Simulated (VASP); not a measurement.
# PbS in VASP: notebook

Runs on PbS. Level: LDA. Tasks: single point.

Everything below comes from runs of VASP 6.6.1. Logs are shortened: lines on timing, memory, paths and dates and some standing lists are left out, and cuts for length are marked.

## (1) The cell of the first run

The cell holds a slab with vacuum, 4 atoms: a = 11.286 Å, b = 4.131 Å, c = 4.131 Å, α = 89.71°, β = 90.00°, γ = 90.00°.

## (2) Single point, LDA (strain zz of +0.005, then relaxed in part)

INCAR

```
SYSTEM = PbS
PREC = Accurate
ENCUT = 520
EDIFF = 1E-6
ISMEAR = 0
SIGMA = 0.01
LREAL = .False.
LASPH = .True.
NELM = 60
ALGO = Normal
ISIF = 2
LWAVE = .False.
LCHARG = .False.
NBANDS = 28
```

KPOINTS

```
regular mesh
0
Gamma
  2 6 6
  0 0 0
```

POSCAR

```
PbS
1.0
   11.2855600394      0.0000000000      0.0000000000
    0.0000000000      2.9140939507      2.9286646089
    0.0000000000     -2.9140939507      2.9286646089
Pb S
2 2
Direct
    0.6241220334      0.2604724885      0.7604724885
    0.3758779666      0.7604724885      0.2604724885
    0.6100701358      0.7605275115      0.2605275115
    0.3899298642      0.2605275115      0.7605275115
```

Potentials or basis: VASP PAW LDA potentials, release 64 (Pb_d, S).

Launch:

```
$ cat potpaw_LDA.64/Pb_d/POTCAR potpaw_LDA.64/S/POTCAR > POTCAR
$ mpirun -np 1 vasp_std > vasp.out
```

OUTCAR:

```text
SYSTEM = PbS
   PREC = Accurate
   ENCUT = 520
   EDIFF = 1E-6
   ISMEAR = 0
   LREAL = .False.
   LASPH = .True.
   NELM = 60
   ISIF = 2

 ion  position               nearest neighbor table
   1  0.624  0.260  0.760-   4 2.64   3 2.92   3 2.92   3 2.93   3 2.93   2 4.04   2 4.04   2 4.05
                             2 4.05
   2  0.376  0.760  0.260-   3 2.64   4 2.92   4 2.92   4 2.93   4 2.93   1 4.04   1 4.04   1 4.05
                             1 4.05
   3  0.610  0.761  0.261-   2 2.64   1 2.92   1 2.92   1 2.93   1 2.93
   4  0.390  0.261  0.761-   1 2.64   2 2.92   2 2.92   2 2.93   2 2.93

  LATTYP: Found a base centered orthorhombic cell.
 ALAT       =     5.8281879014
 B/A-ratio  =     1.0050000647
 C/A-ratio  =     1.9363754619

  Lattice vectors:

 A1 = (   0.0000000000,   2.9140939507,  -2.9286646089)
 A2 = (   0.0000000000,   2.9140939507,   2.9286646089)
 A3 = (  11.2855600394,   0.0000000000,   0.0000000000)

Analysis of symmetry for initial positions (statically):
=====================================================================
 Subroutine PRICEL returns:
 Original cell was already a primitive cell.

 Routine SETGRP: Setting up the symmetry group for a
 base centered orthorhombic supercell.

 Subroutine GETGRP returns: Found  4 space group operations
 (whereof  2 operations were pure point group operations)
 out of a pool of  8 trial point group operations.

The static configuration has the point symmetry C_2 .
 The point group associated with its full space group is C_2v.

Analysis of symmetry for dynamics (positions and initial velocities):
=====================================================================
 Subroutine PRICEL returns:
 Original cell was already a primitive cell.

 Routine SETGRP: Setting up the symmetry group for a
 base centered orthorhombic supercell.

 Subroutine GETGRP returns: Found  4 space group operations
 (whereof  2 operations were pure point group operations)
 out of a pool of  8 trial point group operations.

The dynamic configuration has the point symmetry C_2 .
 The point group associated with its full space group is C_2v.

 Subroutine INISYM returns: Found  4 space group operations
 (whereof  2 operations are pure point group operations),
 and found     1 'primitive' translations

----------------------------------------------------------------------------------------

                                     Primitive cell

  volume of cell :     192.6311

  direct lattice vectors                    reciprocal lattice vectors
    11.285560039  0.000000000  0.000000000     0.088608806  0.000000000  0.000000000
     0.000000000  2.914093951  2.928664609     0.000000000  0.171579918  0.170726275
     0.000000000 -2.914093951  2.928664609     0.000000000 -0.171579918  0.170726275

  length of vectors
    11.285560039  4.131467045  4.131467045     0.088608806  0.242047783  0.242047783

  position of ions in fractional coordinates (direct lattice)
     0.624122033  0.260472488  0.760472488
     0.375877967  0.760472488  0.260472488
     0.610070136  0.760527512  0.260527512
     0.389929864  0.260527512  0.760527512

  ion indices of the primitive-cell ions
   primitive index   ion index
                 1           1
                 2           2
                 3           3
                 4           4

----------------------------------------------------------------------------------------

 KPOINTS: regular mesh

Automatic generation of k-mesh.
 Grid dimensions read from file:
 generate k-points for:    2    6    6

 Generating k-lattice:

  Cartesian coordinates                     Fractional coordinates (reciprocal lattice)
     0.044304403  0.000000000  0.000000000     0.500000000  0.000000000  0.000000000
     0.000000000  0.028596653  0.028454379     0.000000000  0.166666667  0.000000000
     0.000000000 -0.028596653  0.028454379     0.000000000  0.000000000  0.166666667

  Length of vectors
     0.044304403  0.040341297  0.040341297

  Shift w.r.t. Gamma in fractional coordinates (k-lattice)
     0.000000000  0.000000000  0.000000000

 Subroutine IBZKPT returns following result:
 ===========================================

 Found     26 irreducible k-points:

 Following reciprocal coordinates:
            Coordinates               Weight
  0.000000  0.000000  0.000000      1.000000
  0.500000  0.000000  0.000000      1.000000
  0.000000  0.166667  0.000000      4.000000
  0.500000  0.166667  0.000000      4.000000
  0.000000  0.333333  0.000000      4.000000
  0.500000  0.333333  0.000000      4.000000
[... 16 lines left out ...]
  0.000000 -0.333333  0.333333      2.000000
  0.500000 -0.333333  0.333333      2.000000
 [... further k-points ...]
   k-points           NKPTS =     26   k-points in BZ     NKDIM =     26   number of bands    NBANDS=     28
   number of dos      NEDOS =    301   number of ions     NIONS =      4
   total plane-waves  NPLWV =  86016
   dimension x,y,z NGX =    84 NGY =   32 NGZ =   32
   dimension x,y,z NGXF=   168 NGYF=   64 NGZF=   64
   ions per type =               2   2
   NGX,Y,Z   is equivalent  to a cutoff of  12.37, 12.88, 12.88 a.u.
   NGXF,Y,Z  is equivalent  to a cutoff of  24.75, 25.75, 25.75 a.u.
 SYSTEM =  PbS
   PREC   = accura    normal or accurate (medium, high low for compatibility)
   ISTART =      0    job   : 0-new  1-cont  2-samecut
   ICHARG =      2    charge: 1-file 2-atom 10-const
   ISPIN  =      1    spin polarized calculation?
   LNONCOLLINEAR =      F non collinear calculations
   LSORBIT =      F    spin-orbit coupling
   LASPH  =      T    aspherical Exc in radial PAW
   ENCUT  =  520.0 eV  38.22 Ry    6.18 a.u.  20.98  7.68  7.68*2*pi/ulx,y,z
   NELM   =     60;   NELMIN=  2; NELMDL= -5     # of ELM steps
   EDIFF  = 0.1E-05   stopping-criterion for ELM
   LREAL  =      F    real-space projection
   EDIFFG = 0.1E-04   stopping-criterion for IOM
   NSW    =      0    number of steps for IOM
   IBRION =     -1    ionic relax: 0-MD 1-quasi-New 2-CG
   NFREE  =      0    steps in history (QN), initial steepest desc. (CG)
   ISIF   =      2    stress and relaxation
   ISYM   =      2    0-nonsym 1-usesym 2-fastsym
   POTIM  = 0.5000    time-step for ionic-motion
   TEBEG  =    0.0;   TEEND  =   0.0 temperature during run
   PSTRESS=    0.0 pullay stress
   NELECT =      40.0000    total number of electrons
   NUPDOWN=      -1.0000    fix difference up-down
   EMIN   =  10.00;   EMAX   =-10.00  energy-range for DOS
   EFERMI =   0.00;   METHOD = LEGACY
   ISMEAR =     0;   SIGMA  =   0.01  broadening in eV -4-tet -1-fermi 0-gaus
   EFERMI_NEDOS =   21; number of points for ismear=-14 and -15
   IALGO  =     38    algorithm
   IMIX   =      4    mixing-type and parameters
     AMIX     =   0.40;   BMIX     =  1.00
     AMIX_MAG =   1.60;   BMIX_MAG =  1.00
  volume/ion in A,a.u.               =      48.16       324.98
  Fermi-wavevector in a.u.,A,eV,Ry     =   0.969437  1.831969 12.786854  0.939807
  Thomas-Fermi vector in A             =   2.099489
   LORBIT       =      0    0 simple, 1 ext, 2 COOP (PROOUT), +10 PAW based schemes
   GGA     = CA    functional components
   LHFCALC =     F    Hartree Fock is set to
   AEXX    =    0.0000 exact exchange contribution
   IVDW    =     0    specifies the selected vdW correction
   LEPSILON=     F    determine dielectric tensor
   LRPA    =     F    only Hartree local field effects (RPA)
 non-spin polarized calculation
 Gauss-broadening in eV      SIGMA  =   0.01
  energy-cutoff  :      520.00
  volume of cell :      192.63
 maximum number of plane-waves:      5222
 NGX is ok and might be reduce to    84
   NGX = 41   NGY = 15   NGZ = 15

 number of electron      40.0000009 magnetization

 Free energy of the ion-electron system (eV)
  ---------------------------------------------------
  ext. energy  EPLUGINS =         0.00000000
  ---------------------------------------------------
  free energy    TOTEN  =       -19.47172355 eV

  energy without entropy =      -19.47172355  energy(sigma->0) =      -19.47172355

 E-fermi :   0.4935     XC(G=0):  -6.1959

 val. band max:        0.4254859658   @ k =   0.5000   0.3333   0.0000
 cond. band min:       2.2652296959   @ k =   0.5000   0.0000   0.0000
 fundamental gap:      1.8397437301
 Fermi energy:         0.4935321940

 k-point     1 :       0.0000    0.0000    0.0000
  band No.  band energies     occupation
      1     -15.7918      2.00000
      2     -15.6357      2.00000
      3     -15.6294      2.00000
      4     -15.6135      2.00000
      5     -15.5952      2.00000
      6     -15.5911      2.00000
[... 20 lines left out ...]
     27       7.0598      0.00000
     28       7.1351      0.00000

 k-point     2 :       0.5000    0.0000    0.0000
  band No.  band energies     occupation
      1     -15.7918      2.00000
      2     -15.6357      2.00000
      3     -15.6294      2.00000
      4     -15.6135      2.00000
      5     -15.5952      2.00000
      6     -15.5911      2.00000
[... 20 lines left out ...]
     27       6.9184      0.00000
     28       7.0299      0.00000

 k-point     3 :       0.0000    0.1667    0.0000
  band No.  band energies     occupation
      1     -15.7709      2.00000
      2     -15.6314      2.00000
      3     -15.6250      2.00000
      4     -15.6050      2.00000
      5     -15.6032      2.00000
      6     -15.5988      2.00000
[... 20 lines left out ...]
     27       6.3195      0.00000
     28       6.8772      0.00000

 k-point     4 :       0.5000    0.1667    0.0000
  band No.  band energies     occupation
      1     -15.7709      2.00000
      2     -15.6314      2.00000
      3     -15.6250      2.00000
      4     -15.6050      2.00000
      5     -15.6032      2.00000
      6     -15.5988      2.00000
[... 578 lines left out ...]
     27       6.5945      0.00000
     28       6.6337      0.00000

 k-point    23 :       0.0000   -0.3333    0.3333
  band No.  band energies     occupation
      1     -15.7487      2.00000
      2     -15.7206      2.00000
      3     -15.6158      2.00000
      4     -15.6129      2.00000
      5     -15.6075      2.00000
      6     -15.5842      2.00000
[... 20 lines left out ...]
     27       6.5227      0.00000
     28       6.6208      0.00000

 k-point    24 :       0.5000   -0.3333    0.3333
  band No.  band energies     occupation
      1     -15.7488      2.00000
      2     -15.7206      2.00000
      3     -15.6158      2.00000
      4     -15.6129      2.00000
      5     -15.6075      2.00000
      6     -15.5842      2.00000
[... 20 lines left out ...]
     27       6.6212      0.00000
     28       7.1353      0.00000

 [... further k-points ...]
[... 5 lines left out ...]
  --------------------------------------------------------------------------------------
  -------------------------------------------------------------------------------------
  Total        0.0011207      0.0253631     -0.4126781      0.0000000      0.0000000      0.0000000
  in kB        0.0093212      0.2109536     -3.4323830      0.0000000      0.0000000      0.0000000
  external PRESSURE =      -1.0707027 kB  Pullay stress =       0.0000000 kB

 VOLUME and BASIS-vectors are now :
 -----------------------------------------------------------------------------
  energy-cutoff  :      520.00
  volume of cell :      192.63
      direct lattice vectors                 reciprocal lattice vectors
    11.285560039  0.000000000  0.000000000     0.088608806  0.000000000  0.000000000
     0.000000000  2.914093951  2.928664609     0.000000000  0.171579918  0.170726275
     0.000000000 -2.914093951  2.928664609     0.000000000 -0.171579918  0.170726275

 POSITION                                       TOTAL-FORCE (eV/Angst)
 -----------------------------------------------------------------------------------
      7.04357     -1.45705      2.99001         0.012879      0.000000     -0.000080
      4.24199      1.45705      2.99001        -0.012879      0.000000     -0.000080
      6.88498      1.45705      2.99033         0.004396      0.000000      0.000080
      4.40058     -1.45705      2.99033        -0.004396      0.000000      0.000080
 -----------------------------------------------------------------------------------
    total drift:                               -0.000000     -0.000000     -0.001067

  FREE ENERGIE OF THE ION-ELECTRON SYSTEM (eV)
  ---------------------------------------------------
  free  energy   TOTEN  =       -19.4717235495 eV

  energy  without entropy=      -19.4717235495  energy(sigma->0) =      -19.47172355
```

Wall time 74 s (1 thread of Intel Xeon 6975P-C (Granite Rapids), shared host); peak memory 0.29 GiB.

Results:

| Quantity | Value |
| --- | --- |
| Free energy | -19.4717 eV |
| Largest force | 0.013 eV/Å |
| Band gap on the k mesh | 1.84 eV (least direct gap 2.03 eV) |

Forces on the atoms (eV/Å):
```
Pb   0.013  0.000  0.000
Pb  -0.013  0.000  0.000
S    0.004  0.000  0.000
S   -0.004  0.000  0.000
```

Caveat: the cell differs from its parent crystal (strain zz of +0.005, then relaxed in part); spin-orbit coupling is left out, which moves the levels of the heavy elements.

## (3) Single point, LDA

This run uses another cell than the first one.

INCAR

```
  PREC = Accurate
  ENCUT = 520
  EDIFF = 1E-6
  ISMEAR = 0
  SIGMA = 0.02
  LREAL = False
  LASPH = True
  NELM = 80
  ALGO = Normal
  ISIF = 2
  LWAVE = False
  LCHARG = False
  GGA = CA
  NBANDS = 28
```

KPOINTS

```
Automatic mesh
0
Gamma
  4 6 6
```

POSCAR

```
PbS
1.0
   11.2863325245      0.0000000000      0.0000000000
    0.0000000000      2.9143167247      2.9143238819
    0.0000000000     -2.9143167247      2.9143238819
Pb S
2 2
Direct
    0.6243724838      0.2604593855      0.7604593855
    0.3756275162      0.7604593855      0.2604593855
    0.6099624270      0.7605406145      0.2605406145
    0.3900375730      0.2605406145      0.7605406145
```

Potentials or basis: VASP PAW LDA potentials, release 64 (Pb_d, S).

Launch:

```
$ cat potpaw_LDA.64/Pb_d/POTCAR potpaw_LDA.64/S/POTCAR > POTCAR
$ mpirun -np 1 vasp_std > vasp.out
```

Run time: 97 s. Hardware: 1 thread of Intel Xeon 6975P-C (Granite Rapids), shared host; peak memory 0.34 GiB.

Results (log left out):

```yaml
Free_energy: -19.4725 eV
Largest_force: 0.017 eV/Å
Band_gap_on_the_k_mesh: 1.81 eV (least direct gap 2.00 eV)
```

Forces in eV/Å, atoms in the order of the input:
```
Pb   0.017  0.000  0.000
Pb  -0.017  0.000  0.000
S    0.001  0.000  0.000
S   -0.001  0.000  0.000
```

Levels at points of the mesh, in eV from the valence-band top:
```
           k point  band 18  band 19  band 20  band 21  band 22  band 23
(0.00, 0.00, 0.00)    -1.55    -1.55    -0.19     1.95     3.82     4.72
(0.50, 0.00, 0.00)    -1.55    -1.55    -0.19     1.81     4.67     4.73
(0.00, 0.50, 0.00)    -1.10    -0.05    -0.05     1.99     1.99     3.00
(0.50, 0.50, 0.00)    -1.10    -0.05    -0.05     1.98     1.98     3.00
(0.00, 0.50, 0.50)    -3.08    -1.49    -1.49     4.21     4.21     5.34
(0.50, 0.50, 0.50)    -3.08    -1.49    -1.49     4.18     4.18     5.31
```

Caveat: spin-orbit coupling is left out, which moves the levels of the heavy elements.
